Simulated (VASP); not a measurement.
# CaZn3 (Fm-3m) in VASP: single point with r2SCAN

Aim: the single point of CaZn3 with r2SCAN.

All numbers are computed with VASP 6.6.1; they aren't measurements. Logs are shortened: lines on timing, memory, paths and dates and some standing lists are left out, and cuts for length are marked.

## (1) The cell of the first run

Symmetry: Fm-3m, No. 225, cubic system. Conventional cell: a = 6.712 Å, b = 6.712 Å, c = 6.712 Å, α = 90.00°, β = 90.00°, γ = 90.00°. Within 3.8 Å of Ca (site symmetry m-3m) lie 14 Zn at 2.91 to 3.36 Å. Within 3.8 Å of Zn (site symmetry m-3m) lie 8 Zn at 2.91 Å and 6 Ca at 3.36 Å. Within 3.8 Å of Zn (site symmetry -43m) lie 4 Ca at 2.91 Å and 10 Zn at 2.91 to 3.36 Å.

## (2) Single point, r2SCAN, collinear spin, zero start

Input file POSCAR:

```
CaZn3
1.0
    0.0000000000      3.3561460000      3.3561460000
    3.3561460000      0.0000000000      3.3561460000
    3.3561460000      3.3561460000      0.0000000000
Ca Zn
1 3
Direct
    0.5000000000      0.5000000000      0.5000000000
    0.0000000000      0.0000000000      0.0000000000
    0.2500000000      0.2500000000      0.2500000000
    0.7500000000      0.7500000000      0.7500000000
```

Input file INCAR.step1:

```
SYSTEM = CaZn3
PREC = Accurate
ENCUT = 520
ISMEAR = 1
SIGMA = 0.1
LREAL = .FALSE.
LASPH = .TRUE.
NELM = 150
ISPIN = 2
MAGMOM = 0 0 0 0
NBANDS = 35
GGA = PE
ALGO = Normal
EDIFF = 1E-4
LWAVE = .TRUE.
LCHARG = .FALSE.
```

Input file INCAR.step2:

```
SYSTEM = CaZn3
PREC = Accurate
ENCUT = 520
EDIFF = 1E-6
ISMEAR = 1
SIGMA = 0.1
LREAL = .FALSE.
LASPH = .TRUE.
NELM = 150
ALGO = Normal
ISIF = 2
LWAVE = .FALSE.
LCHARG = .FALSE.
ISPIN = 2
MAGMOM = 0 0 0 0
LORBIT = 11
METAGGA = R2SCAN
LMIXTAU = .TRUE.
NBANDS = 35
ISTART = 1
```

Input file KPOINTS:

```
Automatic mesh
0
G
  6 6 6
  0 0 0
```

Potentials or basis: VASP PAW PBE potentials, release 64 (Ca_sv, Zn).

Started as:

```bash
> cat potpaw_PBE.64/Ca_sv/POTCAR potpaw_PBE.64/Zn/POTCAR > POTCAR
> cp INCAR.step1 INCAR
> mpirun -np 1 vasp_std > vasp.out
> cp INCAR.step2 INCAR
> mpirun -np 1 vasp_std > vasp.out
```

OUTCAR:

```text
SYSTEM = CaZn3
   PREC = Accurate
   ENCUT = 520
   EDIFF = 1E-6
   ISMEAR = 1
   LREAL = .FALSE.
   LASPH = .TRUE.
   NELM = 150
   ISIF = 2
   ISPIN = 2
   LORBIT = 11
   METAGGA = R2SCAN
   ISTART = 1

 ion  position               nearest neighbor table
   1  0.500  0.500  0.500-   3 2.91   3 2.91   3 2.91   3 2.91   4 2.91   4 2.91   4 2.91   4 2.91

   2  0.000  0.000  0.000-   4 2.91   4 2.91   4 2.91   3 2.91   4 2.91   3 2.91   3 2.91   3 2.91

   3  0.250  0.250  0.250-   2 2.91   2 2.91   2 2.91   1 2.91   2 2.91   1 2.91   1 2.91   1 2.91

   4  0.750  0.750  0.750-   1 2.91   1 2.91   1 2.91   1 2.91   2 2.91   2 2.91   2 2.91   2 2.91

  LATTYP: Found a face centered cubic cell.
 ALAT       =     6.7122920000

  Lattice vectors:

 A1 = (   0.0000000000,   3.3561460000,   3.3561460000)
 A2 = (   3.3561460000,   0.0000000000,   3.3561460000)
 A3 = (   3.3561460000,   3.3561460000,   0.0000000000)

Analysis of symmetry for initial positions (statically):
=====================================================================
 Subroutine PRICEL returns:
 Original cell was already a primitive cell.

 Routine SETGRP: Setting up the symmetry group for a
 face centered cubic supercell.

 Subroutine GETGRP returns: Found 48 space group operations
 (whereof 48 operations were pure point group operations)
 out of a pool of 48 trial point group operations.

The static configuration has the point symmetry O_h .

Analysis of symmetry for dynamics (positions and initial velocities):
=====================================================================
 Subroutine PRICEL returns:
 Original cell was already a primitive cell.

 Routine SETGRP: Setting up the symmetry group for a
 face centered cubic supercell.

 Subroutine GETGRP returns: Found 48 space group operations
 (whereof 48 operations were pure point group operations)
 out of a pool of 48 trial point group operations.

The dynamic configuration has the point symmetry O_h .

Analysis of structural, dynamic, and magnetic symmetry:
=====================================================================
 Subroutine PRICEL returns:
 Original cell was already a primitive cell.

 Routine SETGRP: Setting up the symmetry group for a
 face centered cubic supercell.

 Subroutine GETGRP returns: Found 48 space group operations
 (whereof 48 operations were pure point group operations)
 out of a pool of 48 trial point group operations.

The overall configuration has the point symmetry O_h .

 Subroutine INISYM returns: Found 48 space group operations
 (whereof 48 operations are pure point group operations),
 and found     1 'primitive' translations

----------------------------------------------------------------------------------------

                                     Primitive cell

  volume of cell :      75.6054

  direct lattice vectors                    reciprocal lattice vectors
     0.000000000  3.356146000  3.356146000    -0.148980408  0.148980408  0.148980408
     3.356146000  0.000000000  3.356146000     0.148980408 -0.148980408  0.148980408
     3.356146000  3.356146000  0.000000000     0.148980408  0.148980408 -0.148980408

  length of vectors
     4.746307191  4.746307191  4.746307191     0.258041636  0.258041636  0.258041636

  position of ions in fractional coordinates (direct lattice)
     0.500000000  0.500000000  0.500000000
     0.000000000  0.000000000  0.000000000
     0.250000000  0.250000000  0.250000000
     0.750000000  0.750000000  0.750000000

  ion indices of the primitive-cell ions
   primitive index   ion index
                 1           1
                 2           2
                 3           3
                 4           4

----------------------------------------------------------------------------------------

 KPOINTS: Automatic mesh

Automatic generation of k-mesh.
 Grid dimensions read from file:
 generate k-points for:    6    6    6

 Generating k-lattice:

  Cartesian coordinates                     Fractional coordinates (reciprocal lattice)
    -0.024830068  0.024830068  0.024830068     0.166666667  0.000000000  0.000000000
     0.024830068 -0.024830068  0.024830068     0.000000000  0.166666667  0.000000000
     0.024830068  0.024830068 -0.024830068     0.000000000  0.000000000  0.166666667

  Length of vectors
     0.043006939  0.043006939  0.043006939

  Shift w.r.t. Gamma in fractional coordinates (k-lattice)
     0.000000000  0.000000000  0.000000000

 Subroutine IBZKPT returns following result:
 ===========================================

 Found     16 irreducible k-points:

 Following reciprocal coordinates:
            Coordinates               Weight
  0.000000  0.000000  0.000000      1.000000
  0.166667  0.000000  0.000000      8.000000
  0.333333  0.000000  0.000000      8.000000
  0.500000  0.000000  0.000000      4.000000
  0.166667  0.166667  0.000000      6.000000
  0.333333  0.166667  0.000000     24.000000
[... 8 lines left out ...]
 -0.333333  0.333333  0.166667     24.000000
 -0.333333  0.500000  0.166667     12.000000
   k-points           NKPTS =     16   k-points in BZ     NKDIM =     16   number of bands    NBANDS=     35
   number of dos      NEDOS =    301   number of ions     NIONS =      4
   total plane-waves  NPLWV =  46656
   dimension x,y,z NGX =    36 NGY =   36 NGZ =   36
   dimension x,y,z NGXF=    72 NGYF=   72 NGZF=   72
   ions per type =               1   3
   NGX,Y,Z   is equivalent  to a cutoff of  12.61, 12.61, 12.61 a.u.
   NGXF,Y,Z  is equivalent  to a cutoff of  25.22, 25.22, 25.22 a.u.
 SYSTEM =  CaZn3
   PREC   = accura    normal or accurate (medium, high low for compatibility)
   ISTART =      1    job   : 0-new  1-cont  2-samecut
   ICHARG =      0    charge: 1-file 2-atom 10-const
   ISPIN  =      2    spin polarized calculation?
   LNONCOLLINEAR =      F non collinear calculations
   LSORBIT =      F    spin-orbit coupling
   LASPH  =      T    aspherical Exc in radial PAW
   ENCUT  =  520.0 eV  38.22 Ry    6.18 a.u.   8.82  8.82  8.82*2*pi/ulx,y,z
   NELM   =    150;   NELMIN=  2; NELMDL=  0     # of ELM steps
   EDIFF  = 0.1E-05   stopping-criterion for ELM
   LREAL  =      F    real-space projection
   EDIFFG = 0.1E-04   stopping-criterion for IOM
   NSW    =      0    number of steps for IOM
   IBRION =     -1    ionic relax: 0-MD 1-quasi-New 2-CG
   NFREE  =      0    steps in history (QN), initial steepest desc. (CG)
   ISIF   =      2    stress and relaxation
   ISYM   =      2    0-nonsym 1-usesym 2-fastsym
   POTIM  = 0.5000    time-step for ionic-motion
   TEBEG  =    0.0;   TEEND  =   0.0 temperature during run
   PSTRESS=    0.0 pullay stress
   NELECT =      46.0000    total number of electrons
   NUPDOWN=      -1.0000    fix difference up-down
   EMIN   =  10.00;   EMAX   =-10.00  energy-range for DOS
   EFERMI =   0.00;   METHOD = LEGACY
   ISMEAR =     1;   SIGMA  =   0.10  broadening in eV -4-tet -1-fermi 0-gaus
   EFERMI_NEDOS =   21; number of points for ismear=-14 and -15
   IALGO  =     38    algorithm
   IMIX   =      4    mixing-type and parameters
     AMIX     =   0.40;   BMIX     =  1.00
     AMIX_MAG =   1.60;   BMIX_MAG =  1.00
  volume/ion in A,a.u.               =      18.90       127.55
  Fermi-wavevector in a.u.,A,eV,Ry     =   1.387213  2.621453 26.182520  1.924361
  Thomas-Fermi vector in A             =   2.511456
   LORBIT       =     11    0 simple, 1 ext, 2 COOP (PROOUT), +10 PAW based schemes
   METAGGA = R2SCAN    functional components
   LHFCALC =     F    Hartree Fock is set to
   AEXX    =    0.0000 exact exchange contribution
   IVDW    =     0    specifies the selected vdW correction
   LEPSILON=     F    determine dielectric tensor
   LRPA    =     F    only Hartree local field effects (RPA)
 spin polarized calculation
 Methfessel and Paxton  Order N= 1 SIGMA  =   0.10
  energy-cutoff  :      520.00
  volume of cell :       75.61
 maximum number of plane-waves:      2085
   NGX = 17   NGY = 17   NGZ = 17

 number of electron      45.9999957 magnetization      -0.0000000

 number of electron      45.9999957 magnetization       0.0000001

 Free energy of the ion-electron system (eV)
  ---------------------------------------------------
  ext. energy  EPLUGINS =         0.00000000
  ---------------------------------------------------
  free energy    TOTEN  =       -34.27051670 eV

  energy without entropy =      -34.27074354  energy(sigma->0) =      -34.27059231

 E-fermi :   2.6771     XC(G=0): -11.4096

 val. band max:        2.6092034966   @ k =  -0.3333   0.1667   0.0000
 cond. band min:       2.8743278599   @ k =   0.1667   0.1667   0.0000
 fundamental gap:      0.2651243633
 Fermi energy:         2.6770673190

 spin component 1

 k-point     1 :       0.0000    0.0000    0.0000
  band No.  band energies     occupation
      1     -39.6592      1.00000
      2     -19.8690      1.00000
      3     -19.8690      1.00000
      4     -19.8690      1.00000
      5      -5.8370      1.00000
      6      -5.1066      1.00000
[... 597 lines left out ...]
     34      12.8766      0.00000
     35      13.0005      0.00000
 Fermi energy:         2.6770673190

 spin component 2

 k-point     1 :       0.0000    0.0000    0.0000
  band No.  band energies     occupation
      1     -39.6592      1.00000
      2     -19.8690      1.00000
      3     -19.8690      1.00000
      4     -19.8690      1.00000
      5      -5.8370      1.00000
      6      -5.1066      1.00000
[... 597 lines left out ...]
     34      12.8766      0.00000
     35      13.0005      0.00000

------------------------ aborting loop because EDIFF is reached ----------------------------------------

  FORCE on cell =-STRESS in cart. coord.  units (eV):
  Direction    XX          YY          ZZ          XY          YZ          ZX
  --------------------------------------------------------------------------------------
  -------------------------------------------------------------------------------------
  Total       -1.1751001     -1.1751001     -1.1751001      0.0000000      0.0000000      0.0000000
  in kB      -24.9019243    -24.9019243    -24.9019243      0.0000000      0.0000000      0.0000000
  external PRESSURE =     -24.9019243 kB  Pullay stress =       0.0000000 kB

 VOLUME and BASIS-vectors are now :
 -----------------------------------------------------------------------------
  energy-cutoff  :      520.00
  volume of cell :       75.61
      direct lattice vectors                 reciprocal lattice vectors
     0.000000000  3.356146000  3.356146000    -0.148980408  0.148980408  0.148980408
     3.356146000  0.000000000  3.356146000     0.148980408 -0.148980408  0.148980408
     3.356146000  3.356146000  0.000000000     0.148980408  0.148980408 -0.148980408

 POSITION                                       TOTAL-FORCE (eV/Angst)
 -----------------------------------------------------------------------------------
      3.35615      3.35615      3.35615         0.000000     -0.000000     -0.000000
      0.00000      0.00000      0.00000         0.000000     -0.000000     -0.000000
      1.67807      1.67807      1.67807         0.000000     -0.000000     -0.000000
      5.03422      5.03422      5.03422        -0.000000      0.000000      0.000000
 -----------------------------------------------------------------------------------
    total drift:                                0.000000      0.000000      0.000000

  FREE ENERGIE OF THE ION-ELECTRON SYSTEM (eV)
  ---------------------------------------------------
  free  energy   TOTEN  =       -34.2705167013 eV

  energy  without entropy=      -34.2707435405  energy(sigma->0) =      -34.27059231

 total charge

# of ion       s       p       d       tot
------------------------------------------
    1        2.040   5.858   0.324   8.223
    2        0.554   0.416   9.707  10.677
    3        0.660   0.364   9.715  10.739
    4        0.660   0.364   9.715  10.739
--------------------------------------------------
tot          3.913   7.002  29.462  40.377

 magnetization (x)

# of ion       s       p       d       tot
------------------------------------------
    1        0.000   0.000   0.000   0.000
    2       -0.000   0.000   0.000  -0.000
    3       -0.000   0.000   0.000   0.000
    4       -0.000   0.000   0.000   0.000
--------------------------------------------------
tot          0.000   0.000   0.000   0.000
```

It took 13 min on 1 thread of Oxide Virtual Turin-like, shared host; peak memory 0.26 GiB.

What came out:

* Free energy: -34.2705 eV
* Pressure: -2.5 GPa
* Band gap on the k mesh: zero (filled and empty bands overlap)
* Net moment: 0.00 μB per cell
* Valence electrons inside the program's atomic spheres: Ca 8.22; Zn 10.68, 10.74

Caveat: the PAW data sets were made with another functional, which shifts forces and pressure a little.
